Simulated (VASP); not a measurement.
# LiGdS2 (P4/mmm) in VASP: further runs

LiGdS2 is run at these levels: PBEsol+U; tasks: single point.

All numbers are computed with VASP 6.6.1; they aren't measurements. Logs are shortened: lines on timing, memory, paths and dates and some standing lists are left out, and cuts for length are marked.

## Step 1: The cell of the first run

The structure is tetragonal, space group P4/mmm (No. 123). The conventional cell has a = 3.814 Å, b = 3.814 Å, c = 5.171 Å, α = 90.00°, β = 90.00°, γ = 90.00°. Within 3.4 Å of Li (site symmetry 4/mmm) lie 6 S at 2.59 to 2.70 Å. Gd (site symmetry 4/mmm) has 6 S at 2.59 to 2.70 Å within 3.4 Å. S (site symmetry 4/mmm) has 2 Li at 2.59 Å and 4 Gd at 2.70 Å within 3.4 Å. S (site symmetry 4/mmm) has 2 Gd at 2.59 Å and 4 Li at 2.70 Å within 3.4 Å.

## Step 2: Single point, PBEsol+U, collinear spin, ferromagnetic start

Input file INCAR:

```
SYSTEM = LiGdS2
  PREC = Accurate
  ENCUT = 520
  EDIFF = 1E-7
  ISMEAR = -1
  SIGMA = 0.05
  LREAL = .FALSE.
  LASPH = .TRUE.
  NELM = 150
  ALGO = Normal
  ISIF = 2
  LWAVE = .FALSE.
  LCHARG = .FALSE.
  ISPIN = 2
  MAGMOM = 0 9.1 0 0
  LORBIT = 11
  LMAXMIX = 6
  LDAU = .TRUE.
  LDAUTYPE = 2
  LDAUL = -1 3 -1
  LDAUU = 0 4.5 0
  LDAUJ = 0 0 0
  LDAUPRINT = 1
  GGA = PS
  NBANDS = 28
```

Input file KPOINTS:

```
regular mesh
0
G
  6 6 5
  0 0 0
```

Input file POSCAR:

```
LiGdS2
1.0
    3.8138587883      0.0000000000      0.0000000000
    0.0000000000      3.8138587883      0.0000000000
    0.0000000000      0.0000000000      5.1713136913
Li Gd S
1 1 2
Direct
    0.0000000000      0.0000000000      0.0000000000
    0.5000000000      0.5000000000      0.5000000000
    0.0000000000      0.0000000000      0.5000000000
    0.5000000000      0.5000000000      0.0000000000
```

Potentials or basis: VASP PAW PBE potentials, release 64 (Li_sv, Gd, S).

Started as:

```console
> cat potpaw_PBE.64/Li_sv/POTCAR potpaw_PBE.64/Gd/POTCAR potpaw_PBE.64/S/POTCAR > POTCAR
> mpirun -np 1 vasp_std > vasp.out
```

OUTCAR:

```text
SYSTEM = LiGdS2
   PREC = Accurate
   ENCUT = 520
   EDIFF = 1E-7
   ISMEAR = -1
   LREAL = .FALSE.
   LASPH = .TRUE.
   NELM = 150
   ISIF = 2
   ISPIN = 2
   LORBIT = 11
   GGA = PS

 ion  position               nearest neighbor table
   1  0.000  0.000  0.000-   3 2.59   3 2.59   4 2.70   4 2.70   4 2.70   4 2.70
   2  0.500  0.500  0.500-   4 2.59   4 2.59   3 2.70   3 2.70   3 2.70   3 2.70
   3  0.000  0.000  0.500-   1 2.59   1 2.59   2 2.70   2 2.70   2 2.70   2 2.70
   4  0.500  0.500  0.000-   2 2.59   2 2.59   1 2.70   1 2.70   1 2.70   1 2.70

  LATTYP: Found a simple tetragonal cell.
 ALAT       =     3.8138587883
 C/A-ratio  =     1.3559268915

  Lattice vectors:

 A1 = (   3.8138587883,   0.0000000000,   0.0000000000)
 A2 = (   0.0000000000,   3.8138587883,   0.0000000000)
 A3 = (   0.0000000000,   0.0000000000,   5.1713136913)

Analysis of symmetry for initial positions (statically):
=====================================================================
 Subroutine PRICEL returns:
 Original cell was already a primitive cell.

 Routine SETGRP: Setting up the symmetry group for a
 simple tetragonal supercell.

 Subroutine GETGRP returns: Found 16 space group operations
 (whereof 16 operations were pure point group operations)
 out of a pool of 16 trial point group operations.

The static configuration has the point symmetry D_4h.

Analysis of symmetry for dynamics (positions and initial velocities):
=====================================================================
 Subroutine PRICEL returns:
 Original cell was already a primitive cell.

 Routine SETGRP: Setting up the symmetry group for a
 simple tetragonal supercell.

 Subroutine GETGRP returns: Found 16 space group operations
 (whereof 16 operations were pure point group operations)
 out of a pool of 16 trial point group operations.

The dynamic configuration has the point symmetry D_4h.

Analysis of structural, dynamic, and magnetic symmetry:
=====================================================================
 Subroutine PRICEL returns:
 Original cell was already a primitive cell.

 Routine SETGRP: Setting up the symmetry group for a
 simple tetragonal supercell.

 Subroutine GETGRP returns: Found 16 space group operations
 (whereof 16 operations were pure point group operations)
 out of a pool of 16 trial point group operations.

The overall configuration has the point symmetry D_4h.

 Subroutine INISYM returns: Found 16 space group operations
 (whereof 16 operations are pure point group operations),
 and found     1 'primitive' translations

----------------------------------------------------------------------------------------

                                     Primitive cell

  volume of cell :      75.2194

  direct lattice vectors                    reciprocal lattice vectors
[... 123 lines left out ...]
   IVDW    =     0    specifies the selected vdW correction
   LEPSILON=     F    determine dielectric tensor
   LRPA    =     F    only Hartree local field effects (RPA)
 spin polarized calculation
  energy-cutoff  :      520.00
  volume of cell :       75.22
 maximum number of plane-waves:      2043
   NGX = 15   NGY = 15   NGZ = 19

atom =   2  type =  2  l = 3

 onsite density matrix

spin component  1

  0.9896 -0.0000 -0.0010 -0.0000  0.0000 -0.0000  0.0000
 -0.0000  0.9900  0.0000  0.0000 -0.0000  0.0000  0.0000
 -0.0010  0.0000  0.9914 -0.0000 -0.0000 -0.0000 -0.0000
 -0.0000  0.0000 -0.0000  0.9929 -0.0000  0.0000  0.0000
  0.0000 -0.0000 -0.0000 -0.0000  0.9914  0.0000  0.0010
 -0.0000  0.0000 -0.0000  0.0000  0.0000  0.9892 -0.0000
  0.0000  0.0000 -0.0000  0.0000  0.0010 -0.0000  0.9896

spin component  2

  0.0071  0.0000 -0.0042  0.0000 -0.0000  0.0000 -0.0000
  0.0000  0.0039 -0.0000 -0.0000  0.0000 -0.0000 -0.0000
 -0.0042 -0.0000  0.0109  0.0000  0.0000  0.0000  0.0000
  0.0000 -0.0000  0.0000  0.0218  0.0000 -0.0000 -0.0000
 -0.0000  0.0000  0.0000  0.0000  0.0109 -0.0000  0.0042
  0.0000 -0.0000  0.0000 -0.0000 -0.0000  0.0003  0.0000
 -0.0000 -0.0000  0.0000 -0.0000  0.0042  0.0000  0.0071

 occupancies and eigenvectors

  o =  0.0003  v =  0.0000  0.0000  0.0000  0.0000  0.0000  0.0000  0.0000  0.0000 -0.0000 -0.0000 -0.0000  0.0000 -1.0000 -0.0000      0.0000  0.0000  0.0000  0.0000  0.0000  0.0000  0.0000  0.0000  0.0000  0.0000  0.0000  0.0000  0.0000  0.0000
  o =  0.0039  v =  0.0000  0.0000  0.0000  0.0000  0.0000  0.0000  0.0000  0.0000 -1.0000  0.0000 -0.0000  0.0000  0.0000 -0.0000      0.0000  0.0000  0.0000  0.0000  0.0000  0.0000  0.0000  0.0000  0.0000  0.0000  0.0000  0.0000  0.0000  0.0000
  o =  0.0044  v =  0.0000  0.0000  0.0000  0.0000  0.0000  0.0000  0.0000  0.0000 -0.0000  0.0000  0.0000 -0.5439 -0.0000  0.8391      0.0000  0.0000  0.0000  0.0000  0.0000  0.0000  0.0000  0.0000  0.0000  0.0000  0.0000  0.0000  0.0000  0.0000
  o =  0.0044  v =  0.0000  0.0000  0.0000  0.0000  0.0000  0.0000  0.0000 -0.8391  0.0000 -0.5439  0.0000 -0.0000  0.0000 -0.0000      0.0000  0.0000  0.0000  0.0000  0.0000  0.0000  0.0000  0.0000  0.0000  0.0000  0.0000  0.0000  0.0000  0.0000
  o =  0.0136  v =  0.0000  0.0000  0.0000  0.0000  0.0000  0.0000  0.0000  0.0000 -0.0000  0.0000  0.0000 -0.8391  0.0000 -0.5439      0.0000  0.0000  0.0000  0.0000  0.0000  0.0000  0.0000  0.0000  0.0000  0.0000  0.0000  0.0000  0.0000  0.0000
  o =  0.0136  v =  0.0000  0.0000  0.0000  0.0000  0.0000  0.0000  0.0000 -0.5439  0.0000  0.8391 -0.0000  0.0000 -0.0000  0.0000      0.0000  0.0000  0.0000  0.0000  0.0000  0.0000  0.0000  0.0000  0.0000  0.0000  0.0000  0.0000  0.0000  0.0000
  o =  0.0218  v =  0.0000  0.0000  0.0000  0.0000  0.0000  0.0000  0.0000  0.0000 -0.0000 -0.0000 -1.0000 -0.0000  0.0000 -0.0000      0.0000  0.0000  0.0000  0.0000  0.0000  0.0000  0.0000  0.0000  0.0000  0.0000  0.0000  0.0000  0.0000  0.0000
  o =  0.9891  v = -0.0039 -0.0000 -0.0017 -0.0000  0.3989 -0.0000 -0.9170  0.0000  0.0000  0.0000  0.0000  0.0000  0.0000  0.0000      0.0000  0.0000  0.0000  0.0000  0.0000  0.0000  0.0000  0.0000  0.0000  0.0000  0.0000  0.0000  0.0000  0.0000
  o =  0.9891  v = -0.9170  0.0000 -0.3989  0.0000 -0.0017  0.0000  0.0039  0.0000  0.0000  0.0000  0.0000  0.0000  0.0000  0.0000      0.0000  0.0000  0.0000  0.0000  0.0000  0.0000  0.0000  0.0000  0.0000  0.0000  0.0000  0.0000  0.0000  0.0000
  o =  0.9892  v = -0.0000 -0.0000 -0.0000 -0.0000  0.0000  1.0000 -0.0000  0.0000  0.0000  0.0000  0.0000  0.0000  0.0000  0.0000      0.0000  0.0000  0.0000  0.0000  0.0000  0.0000  0.0000  0.0000  0.0000  0.0000  0.0000  0.0000  0.0000  0.0000
  o =  0.9900  v = -0.0000 -1.0000  0.0000  0.0000  0.0000 -0.0000  0.0000  0.0000  0.0000  0.0000  0.0000  0.0000  0.0000  0.0000      0.0000  0.0000  0.0000  0.0000  0.0000  0.0000  0.0000  0.0000  0.0000  0.0000  0.0000  0.0000  0.0000  0.0000
  o =  0.9918  v =  0.0000 -0.0000 -0.0000  0.0000 -0.9170 -0.0000 -0.3989  0.0000  0.0000  0.0000  0.0000  0.0000  0.0000  0.0000      0.0000  0.0000  0.0000  0.0000  0.0000  0.0000  0.0000  0.0000  0.0000  0.0000  0.0000  0.0000  0.0000  0.0000
  o =  0.9918  v =  0.3989 -0.0000 -0.9170  0.0000  0.0000  0.0000  0.0000  0.0000  0.0000  0.0000  0.0000  0.0000  0.0000  0.0000      0.0000  0.0000  0.0000  0.0000  0.0000  0.0000  0.0000  0.0000  0.0000  0.0000  0.0000  0.0000  0.0000  0.0000
  o =  0.9929  v =  0.0000 -0.0000 -0.0000 -1.0000 -0.0000 -0.0000 -0.0000  0.0000  0.0000  0.0000  0.0000  0.0000  0.0000  0.0000      0.0000  0.0000  0.0000  0.0000  0.0000  0.0000  0.0000  0.0000  0.0000  0.0000  0.0000  0.0000  0.0000  0.0000

 number of electron      33.0000008 magnetization       7.0051813

 Free energy of the ion-electron system (eV)
  ---------------------------------------------------
  ext. energy  EPLUGINS =         0.00000000
  ---------------------------------------------------
  free energy    TOTEN  =       -29.53342965 eV

  energy without entropy =      -29.53029501  energy(sigma->0) =      -29.53186233

 E-fermi :   3.5230     XC(G=0): -10.1474

 val. band max:        3.4582538993   @ k =   0.0000   0.0000   0.0000
 cond. band min:       3.5293011306   @ k =   0.5000   0.0000   0.0000
 fundamental gap:      0.0710472312
 Fermi energy:         3.5229712542

 spin component 1

 k-point     1 :       0.0000    0.0000    0.0000
  band No.  band energies     occupation
      1     -40.6314      1.00000
      2     -40.5993      1.00000
      3     -18.0706      1.00000
      4     -18.0470      1.00000
      5     -18.0470      1.00000
      6      -9.1706      1.00000
[... 1481 lines left out ...]
     27      11.4325      0.00000
     28      13.1487      0.00000

 [... further k-points ...]
[... 5 lines left out ...]
  --------------------------------------------------------------------------------------
  -------------------------------------------------------------------------------------
  Total        2.5652315      2.5652315      4.2690283      0.0000000     -0.0000000      0.0000000
  in kB       54.6395419     54.6395419     90.9304866      0.0000000     -0.0000000      0.0000000
  external PRESSURE =      66.7365234 kB  Pullay stress =       0.0000000 kB

 VOLUME and BASIS-vectors are now :
 -----------------------------------------------------------------------------
  energy-cutoff  :      520.00
  volume of cell :       75.22
      direct lattice vectors                 reciprocal lattice vectors
     3.813858788  0.000000000  0.000000000     0.262201632  0.000000000  0.000000000
     0.000000000  3.813858788  0.000000000     0.000000000  0.262201632  0.000000000
     0.000000000  0.000000000  5.171313691     0.000000000  0.000000000  0.193374461

 POSITION                                       TOTAL-FORCE (eV/Angst)
 -----------------------------------------------------------------------------------
      0.00000      0.00000      0.00000         0.000000      0.000000      0.000000
      1.90693      1.90693      2.58566         0.000000      0.000000      0.000000
      0.00000      0.00000      2.58566         0.000000      0.000000      0.000000
      1.90693      1.90693      0.00000         0.000000      0.000000      0.000000
 -----------------------------------------------------------------------------------
    total drift:                                0.000000      0.000000      0.000000

  FREE ENERGIE OF THE ION-ELECTRON SYSTEM (eV)
  ---------------------------------------------------
  free  energy   TOTEN  =       -29.5334296487 eV

  energy  without entropy=      -29.5302950067  energy(sigma->0) =      -29.53186233

 total charge

# of ion       s       p       d       f       tot
--------------------------------------------------
    1        2.009   0.045   0.000   0.000   2.053
    2        2.035   5.642   0.555   6.988  15.221
    3        1.317   2.494   0.000   0.000   3.811
    4        1.321   2.461   0.000   0.000   3.782
--------------------------------------------------
tot          6.682  10.642   0.555   6.988  24.868

 magnetization (x)

# of ion       s       p       d       f       tot
--------------------------------------------------
    1       -0.000  -0.000   0.000   0.000  -0.000
    2       -0.004  -0.074   0.061   6.867   6.850
    3       -0.004  -0.035   0.000   0.000  -0.039
    4       -0.003  -0.029   0.000   0.000  -0.032
--------------------------------------------------
tot         -0.011  -0.139   0.061   6.867   6.778
```

Wall time 74 s (1 thread of Intel Xeon 6975P-C (Granite Rapids), shared host); peak memory 0.28 GiB.

Results:

```
Free energy                                           : -29.5334 eV
Band gap on the k mesh                                : zero (filled and empty bands overlap)
Net moment                                            : 7.01 μB per cell
Site moments                                          : Li -0.00; Gd +6.85; S -0.04, -0.03 μB
Valence electrons inside the program's atomic spheres : Li 2.05; Gd 15.22; S 3.81, 3.78
```

Levels at points of the mesh, in eV from the Fermi level:
Spin up:
| k point | band 16 | band 17 | band 18 | band 19 | band 20 | band 21 | band 22 | band 23 | band 24 | band 25 |
| --- | --- | --- | --- | --- | --- | --- | --- | --- | --- | --- |
| (0.00, 0.00, 0.00) | -1.53 | -1.53 | -0.16 | -0.06 | -0.06 | 0.14 | 2.85 | 3.05 | 3.05 | 3.96 |
| (0.50, 0.00, 0.00) | -3.37 | -3.15 | -2.24 | -0.69 | 0.01 | 3.65 | 3.94 | 4.53 | 5.32 | 6.54 |
| (0.50, 0.50, 0.00) | -3.22 | -2.06 | -1.16 | -1.16 | -0.26 | 1.06 | 1.06 | 4.50 | 5.40 | 5.68 |
Spin down:
```tsv
k point	band 10	band 11	band 12	band 13	band 14	band 15	band 16	band 17
(0.00, 0.00, 0.00)	-1.69	-0.30	-0.30	-0.13	0.36	3.59	3.68	3.71
(0.50, 0.00, 0.00)	-3.08	-2.36	-0.64	-0.10	3.42	3.53	3.70	3.72
(0.50, 0.50, 0.00)	-2.22	-1.30	-1.30	-0.31	1.52	1.52	3.66	3.66
```

Eigenvalues of the final occupation matrices:
| site | spin | trace | eigenvalues |
| --- | --- | --- | --- |
| site 2 f | 1 | 6.93 | 0.99 0.99 0.99 0.99 0.99 0.99 0.99 |
| site 2 f | 2 | 0.06 | 0.00 0.00 0.00 0.00 0.01 0.01 0.02 |

Caveat: the cutoff is under 1.25 times the usual one of these potentials, so pressure, stress and relaxed cells hold a basis-set (Pulay) error; the PAW data sets were made with another functional, which shifts forces and pressure a little; spin-orbit coupling is left out, which moves the levels of the heavy elements; a cell with one magnetic atom can't hold antiferromagnetic order, which such compounds often take. The state reached can hang on the start; a lower one may exist.

[end of part 1 of 2]

The gap in the log of VASP goes by the Fermi energy; the results here count the filled bands.